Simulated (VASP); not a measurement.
# LaNi2As2: structure and properties in VASP, part 4 of 15

Aim: relax LaNi2As2 with PBEsol + U, compute its properties on that cell and hold them against experiment. The start is a computed cell from the Materials Project.

VASP 6.6.1, plane waves and PAW; the level of theory is named at each step.

Still holding for the runs below: A U on the itinerant d states of such a compound is hard to justify; it moves the bands at the Fermi level.

So far. Step 3 (Magnetic start: antiferromagnetic within the cell): The energy lies +0.0 meV an atom from the first pattern, and both runs end without moments, so a difference comes from cell, mesh or thresholds alone. The moments fall under 0.1 μB, and the mesh shows no gap. Step 4 (Magnetic start: antiferromagnetic, q = (0, 0, 1/2)): The energy lies -0.4 meV an atom from the first pattern, and both runs end without moments, so a difference comes from cell, mesh or thresholds alone.

### Step 5. Magnetic start: antiferromagnetic, q = (1/2, 1/2, 1/2)

Level of this step: PBEsol, DFT+U (Ni d 4 eV), spin-polarised from an antiferromagnetic start; plane waves and PAW (La, Ni, As) (VASP).

Next, a pattern with opposite moments, which needs a doubled cell; q is given in the reciprocal vectors of the primitive cell.

The input, INCAR:

```
SYSTEM = LaNi2As2
PREC = Accurate
ENCUT = 400
EDIFF = 1E-06
NELM = 150
ISMEAR = 1
SIGMA = 0.2
LREAL = .FALSE.
ALGO = Normal
GGA = PS
NBANDS = 56
ISPIN = 2
MAGMOM = 0 0 1 -1 1 -1 0 0 0 0
LDAU = .TRUE.
LDAUTYPE = 2
LDAUL = -1 2 -1
LDAUU = 0 4 0
LDAUJ = 0 0 0
LDAUPRINT = 1
LASPH = .TRUE.
LMAXMIX = 6
AMIX = 0.2
BMIX = 1E-04
AMIX_MAG = 0.8
BMIX_MAG = 1E-04
LORBIT = 11
LWAVE = .FALSE.
LCHARG = .FALSE.
KPAR = 8
ISIF = 2
```

The input, POSCAR:

```
LaNi2As2
1.0
   -4.1106752304      4.1106752304     10.0364216614
    0.0000000000      0.0000000000     10.0364216614
    0.0000000000      4.1106752304      0.0000000000
La Ni As
2 4 4
Direct
    0.0000000000      0.0000000000      0.0000000000
    0.5000000000      0.0000000000      0.0000000000
    0.5000000000      0.7500000000      0.5000000000
    0.0000000000      0.7500000000      0.5000000000
    0.0000000000      0.2500000000      0.5000000000
    0.5000000000      0.2500000000      0.5000000000
    0.0000000000      0.6381608600      0.0000000000
    0.5000000000      0.6381608600      0.0000000000
    0.0000000000      0.3618391400      0.0000000000
    0.5000000000      0.3618391400      0.0000000000
```

The input, KPOINTS:

```
Automatic mesh
0
Gamma
8 8 8
0 0 0
```

The projector-augmented-wave data sets are La, Ni and As (PBE family, release 64).

Started as:

```bash
$ mpirun -np 8 vasp_std
```

The log of the run:

```text
[... set-up lines as in an earlier step ...]
 entering main loop
       N       E                     dE             d eps       ncg     rms          rms(c)
DAV:   1     0.681575667906E+03    0.68158E+03   -0.26060E+04 16928   0.169E+03
DAV:   2     0.813030065405E+02   -0.60027E+03   -0.55202E+03 18432   0.344E+02
DAV:   3    -0.405947344450E+02   -0.12190E+03   -0.11085E+03 18328   0.174E+02
DAV:   4    -0.561184992534E+02   -0.15524E+02   -0.14813E+02 30336   0.591E+01
DAV:   5    -0.572740518500E+02   -0.11556E+01   -0.11350E+01 30152   0.184E+01    0.217E+01
DAV:   6    -0.568784314100E+02    0.39562E+00   -0.52470E+01 29304   0.628E+01    0.176E+01
DAV:   7    -0.548941726330E+02    0.19843E+01   -0.99394E+00 24392   0.361E+01    0.934E+00
DAV:   8    -0.554755696261E+02   -0.58140E+00   -0.93436E+00 28992   0.216E+01    0.781E+00
DAV:   9    -0.550946907103E+02    0.38088E+00   -0.29007E+00 30216   0.149E+01    0.284E+00
DAV:  10    -0.550397799298E+02    0.54911E-01   -0.63705E-01 29040   0.678E+00    0.165E+00
DAV:  11    -0.550578007005E+02   -0.18021E-01   -0.12879E-01 26432   0.262E+00    0.152E+00
DAV:  12    -0.550629930230E+02   -0.51923E-02   -0.27000E-02 29912   0.128E+00    0.799E-01
DAV:  13    -0.550671368279E+02   -0.41438E-02   -0.38299E-02 31928   0.228E+00    0.182E-01
DAV:  14    -0.550681733023E+02   -0.10365E-02   -0.11242E-02 24576   0.707E-01    0.169E-01
DAV:  15    -0.550682918253E+02   -0.11852E-03   -0.22396E-03 33176   0.347E-01    0.105E-01
DAV:  16    -0.550686075218E+02   -0.31570E-03   -0.89669E-04 31504   0.311E-01    0.793E-02
DAV:  17    -0.550687267819E+02   -0.11926E-03   -0.48984E-04 28800   0.179E-01    0.538E-02
DAV:  18    -0.550687515246E+02   -0.24743E-04   -0.19226E-04 32152   0.839E-02    0.320E-02
DAV:  19    -0.550687504070E+02    0.11177E-05   -0.10625E-04 33152   0.117E-01    0.106E-02
DAV:  20    -0.550687531017E+02   -0.26947E-05   -0.24630E-05 26768   0.334E-02    0.110E-02
DAV:  21    -0.550687525116E+02    0.59008E-06   -0.60561E-06 20488   0.238E-02
   1 F= -.55068753E+02 E0= -.55070320E+02  d E =0.470334E-02  mag=     0.0000
```

Run time: 8.3 min. Hardware: 8 MPI ranks of Intel Xeon Platinum 8259CL at 2.50GHz (Skylake/Cascade Lake), shared host; peak memory 8.4 GiB.

OUTCAR, selected parts (step 5):

```text
   k-points           NKPTS =     75   k-points in BZ     NKDIM =     75   number of bands    NBANDS=     56

   ENCUT  =  400.0 eV  29.40 Ry    5.42 a.u.  18.91 16.37  6.70*2*pi/ulx,y,z

   NELECT =      82.0000    total number of electrons

atom =   3  type =  2  l = 2

 onsite density matrix

spin component  1

  0.9220 -0.0000 -0.0000  0.0000 -0.0000
 -0.0000  0.8631 -0.0000 -0.0000 -0.0000
 -0.0000 -0.0000  0.8763 -0.0000  0.0000
  0.0000 -0.0000 -0.0000  0.8631 -0.0000
 -0.0000 -0.0000  0.0000 -0.0000  0.8425

spin component  2

  0.9221 -0.0000 -0.0000  0.0000 -0.0000
 -0.0000  0.8632 -0.0000 -0.0000 -0.0000
 -0.0000 -0.0000  0.8764 -0.0000  0.0000
  0.0000 -0.0000 -0.0000  0.8632 -0.0000
 -0.0000 -0.0000  0.0000 -0.0000  0.8426

 occupancies and eigenvectors

  o =  0.8425  v =  0.0000  0.0000  0.0000 -0.0000 -1.0000  0.0000  0.0000  0.0000  0.0000  0.0000      0.0000  0.0000  0.0000  0.0000  0.0000  0.0000  0.0000  0.0000  0.0000  0.0000
  o =  0.8426  v =  0.0000  0.0000  0.0000  0.0000  0.0000  0.0000  0.0000  0.0000 -0.0000 -1.0000      0.0000  0.0000  0.0000  0.0000  0.0000  0.0000  0.0000  0.0000  0.0000  0.0000
  o =  0.8631  v =  0.0000 -0.4484 -0.0000  0.8939 -0.0000  0.0000  0.0000  0.0000  0.0000  0.0000      0.0000  0.0000  0.0000  0.0000  0.0000  0.0000  0.0000  0.0000  0.0000  0.0000
  o =  0.8631  v =  0.0000  0.8939 -0.0000  0.4484  0.0000  0.0000  0.0000  0.0000  0.0000  0.0000      0.0000  0.0000  0.0000  0.0000  0.0000  0.0000  0.0000  0.0000  0.0000  0.0000
  o =  0.8632  v =  0.0000  0.0000  0.0000  0.0000  0.0000  0.0000 -0.5360 -0.0000  0.8442 -0.0000      0.0000  0.0000  0.0000  0.0000  0.0000  0.0000  0.0000  0.0000  0.0000  0.0000
  o =  0.8632  v =  0.0000  0.0000  0.0000  0.0000  0.0000  0.0000  0.8442  0.0000  0.5360  0.0000      0.0000  0.0000  0.0000  0.0000  0.0000  0.0000  0.0000  0.0000  0.0000  0.0000
  o =  0.8763  v =  0.0000 -0.0000  1.0000  0.0000  0.0000  0.0000  0.0000  0.0000  0.0000  0.0000      0.0000  0.0000  0.0000  0.0000  0.0000  0.0000  0.0000  0.0000  0.0000  0.0000
  o =  0.8764  v =  0.0000  0.0000  0.0000  0.0000  0.0000  0.0000 -0.0000  1.0000  0.0000  0.0000      0.0000  0.0000  0.0000  0.0000  0.0000  0.0000  0.0000  0.0000  0.0000  0.0000
  o =  0.9220  v =  1.0000  0.0000  0.0000  0.0000  0.0000  0.0000  0.0000  0.0000  0.0000  0.0000      0.0000  0.0000  0.0000  0.0000  0.0000  0.0000  0.0000  0.0000  0.0000  0.0000
  o =  0.9221  v =  0.0000  0.0000  0.0000  0.0000  0.0000  1.0000  0.0000  0.0000  0.0000  0.0000      0.0000  0.0000  0.0000  0.0000  0.0000  0.0000  0.0000  0.0000  0.0000  0.0000

atom =   4  type =  2  l = 2

 onsite density matrix

spin component  1

  0.9221 -0.0000  0.0000  0.0000  0.0000
 -0.0000  0.8632  0.0000  0.0000 -0.0000
  0.0000  0.0000  0.8764 -0.0000 -0.0000
  0.0000  0.0000 -0.0000  0.8632 -0.0000
  0.0000 -0.0000 -0.0000 -0.0000  0.8426

spin component  2

  0.9220 -0.0000  0.0000  0.0000  0.0000
 -0.0000  0.8631  0.0000  0.0000 -0.0000
  0.0000  0.0000  0.8763 -0.0000 -0.0000
  0.0000  0.0000 -0.0000  0.8631 -0.0000
  0.0000 -0.0000 -0.0000 -0.0000  0.8425

 occupancies and eigenvectors

  o =  0.8425  v =  0.0000  0.0000  0.0000  0.0000  0.0000  0.0000  0.0000  0.0000  0.0000 -1.0000      0.0000  0.0000  0.0000  0.0000  0.0000  0.0000  0.0000  0.0000  0.0000  0.0000
  o =  0.8426  v =  0.0000 -0.0000  0.0000 -0.0000 -1.0000  0.0000  0.0000  0.0000  0.0000  0.0000      0.0000  0.0000  0.0000  0.0000  0.0000  0.0000  0.0000  0.0000  0.0000  0.0000
  o =  0.8631  v =  0.0000  0.0000  0.0000  0.0000  0.0000  0.0000  0.9922  0.0000 -0.1249  0.0000      0.0000  0.0000  0.0000  0.0000  0.0000  0.0000  0.0000  0.0000  0.0000  0.0000
  o =  0.8631  v =  0.0000  0.0000  0.0000  0.0000  0.0000  0.0000  0.1249  0.0000  0.9922  0.0000      0.0000  0.0000  0.0000  0.0000  0.0000  0.0000  0.0000  0.0000  0.0000  0.0000
[...]
o =  0.8631  v =  0.0000  0.0000  0.0000  0.0000  0.0000  0.0000  0.9476 -0.0000  0.3195 -0.0000      0.0000  0.0000  0.0000  0.0000  0.0000  0.0000  0.0000  0.0000  0.0000  0.0000
  o =  0.8632  v =  0.0000 -0.1946 -0.0000  0.9809 -0.0000  0.0000  0.0000  0.0000  0.0000  0.0000      0.0000  0.0000  0.0000  0.0000  0.0000  0.0000  0.0000  0.0000  0.0000  0.0000
  o =  0.8632  v =  0.0000 -0.9809  0.0000 -0.1946 -0.0000  0.0000  0.0000  0.0000  0.0000  0.0000      0.0000  0.0000  0.0000  0.0000  0.0000  0.0000  0.0000  0.0000  0.0000  0.0000
  o =  0.8763  v =  0.0000  0.0000  0.0000  0.0000  0.0000  0.0000  0.0000  1.0000 -0.0000  0.0000      0.0000  0.0000  0.0000  0.0000  0.0000  0.0000  0.0000  0.0000  0.0000  0.0000
  o =  0.8764  v =  0.0000 -0.0000 -1.0000 -0.0000 -0.0000  0.0000  0.0000  0.0000  0.0000  0.0000      0.0000  0.0000  0.0000  0.0000  0.0000  0.0000  0.0000  0.0000  0.0000  0.0000
  o =  0.9220  v =  0.0000  0.0000  0.0000  0.0000  0.0000  1.0000  0.0000  0.0000  0.0000  0.0000      0.0000  0.0000  0.0000  0.0000  0.0000  0.0000  0.0000  0.0000  0.0000  0.0000
  o =  0.9221  v =  1.0000  0.0000  0.0000  0.0000  0.0000  0.0000  0.0000  0.0000  0.0000  0.0000      0.0000  0.0000  0.0000  0.0000  0.0000  0.0000  0.0000  0.0000  0.0000  0.0000

 E-fermi :   8.7608

 spin component 1
 k-point     1 :       0.0000    0.0000    0.0000
  band No.  band energies     occupation
    ...
     35       7.3505      1.00000
     36       7.3939      1.00000
     37       7.3939      1.00000
     38       7.9995      1.00000
     39       8.6260      0.95048
     40       8.7694      0.46384
     41       9.1594     -0.00819
     42       9.3531     -0.00012
     43       9.3531     -0.00012
     44      10.4996     -0.00000
    ...

 k-point     2 :       0.1250    0.0000    0.0000
  band No.  band energies     occupation
    ...
     35       7.0805      1.00000
     36       7.5373      1.00000
     37       7.6868      1.00000
     38       7.9133      1.00000
     39       8.7364      0.60254
     40       9.0404     -0.03184
     41       9.0592     -0.02801
     42       9.0875     -0.02153
     43       9.3872     -0.00004
     44      10.0141     -0.00000
    ...

  Total       -4.0249034     -4.0249034     -5.1346266      0.0000000     -0.0000000      0.0000000
  in kB      -38.0242639    -38.0242639    -48.5080952      0.0000000     -0.0000000      0.0000000
  external PRESSURE =     -41.5188744 kB  Pullay stress =       0.0000000 kB

 POSITION                                       TOTAL-FORCE (eV/Angst)
 -----------------------------------------------------------------------------------
      0.00000      0.00000      0.00000         0.000000      0.000000      0.000000
     -2.05534      2.05534      5.01821         0.000000      0.000000      0.000000
     -2.05534      4.11068     12.54553         0.000000     -0.000000     -0.000000
      0.00000      2.05534      7.52732        -0.000000      0.000000     -0.000000
      0.00000      2.05534      2.50911         0.000000     -0.000000     -0.000000
     -2.05534      4.11068      7.52732         0.000000     -0.000000     -0.000000
      0.00000      0.00000      6.40485        -0.000000      0.000000     -0.008627
     -2.05534      2.05534     11.42306        -0.000000      0.000000     -0.008627
      0.00000      0.00000      3.63157         0.000000      0.000000      0.008627
     -2.05534      2.05534      8.64978         0.000000      0.000000      0.008627
 -----------------------------------------------------------------------------------
    total drift:                                0.000000      0.000000      0.000000

  FREE ENERGIE OF THE ION-ELECTRON SYSTEM (eV)
  ---------------------------------------------------
  free  energy   TOTEN  =       -55.0687525116 eV

  energy  without entropy=      -55.0734558470  energy(sigma->0) =      -55.07032029

 magnetization (x)
# of ion       s       p       d       f       tot
--------------------------------------------------
    1        0.000   0.000   0.000   0.000   0.000
    2        0.000   0.000   0.000   0.000   0.000
    3       -0.000  -0.000  -0.000   0.000  -0.000
    4        0.000   0.000   0.000   0.000   0.000
    5       -0.000  -0.000  -0.000   0.000  -0.000
    6        0.000   0.000   0.000   0.000   0.000
    7       -0.000   0.000  -0.000   0.000  -0.000
    8        0.000  -0.000   0.000   0.000   0.000
    9        0.000  -0.000   0.000   0.000   0.000
   10       -0.000   0.000  -0.000   0.000  -0.000
--------------------------------------------------
tot          0.000   0.000   0.000   0.000   0.000

[... 1 part as in an earlier step ...]

[... 14 further parts left out ...]
```

This step gave:

```yaml
scf_cycles: 21
irreducible_k_points: 75
symmetry_operations: 16
free_energy_toten: -55.0688 eV
energy_at_zero_smearing: -55.0703 eV
fermi_energy: 8.761 eV
pressure: -4.152 GPa
```

The energy lies +0.0 meV an atom from the first pattern, and both runs end without moments, so a difference comes from cell, mesh or thresholds alone. The moments fall under 0.1 μB, and the mesh shows no gap.

(Part 4 of 15 ends here.)

[Lines on the potential files, build, host, timing and source positions are cut from VASP's logs without a mark.]

[Logs are printed without paths, hosts, clocks, repeated set-up lines and the standing remarks that a program may print on its own settings, such as how far it seeks lower states.]

[Hosts, paths, dates, database ids (printed as entryN), source tags and the programs' standing remarks are cut or masked in the printed files.]

[A measured line is paired with the nearest computed mode of its activity, which favours agreement.]

[In band tables of VASP the shares of atoms and orbitals are scaled to a sum of 1 inside the atoms' spheres.]
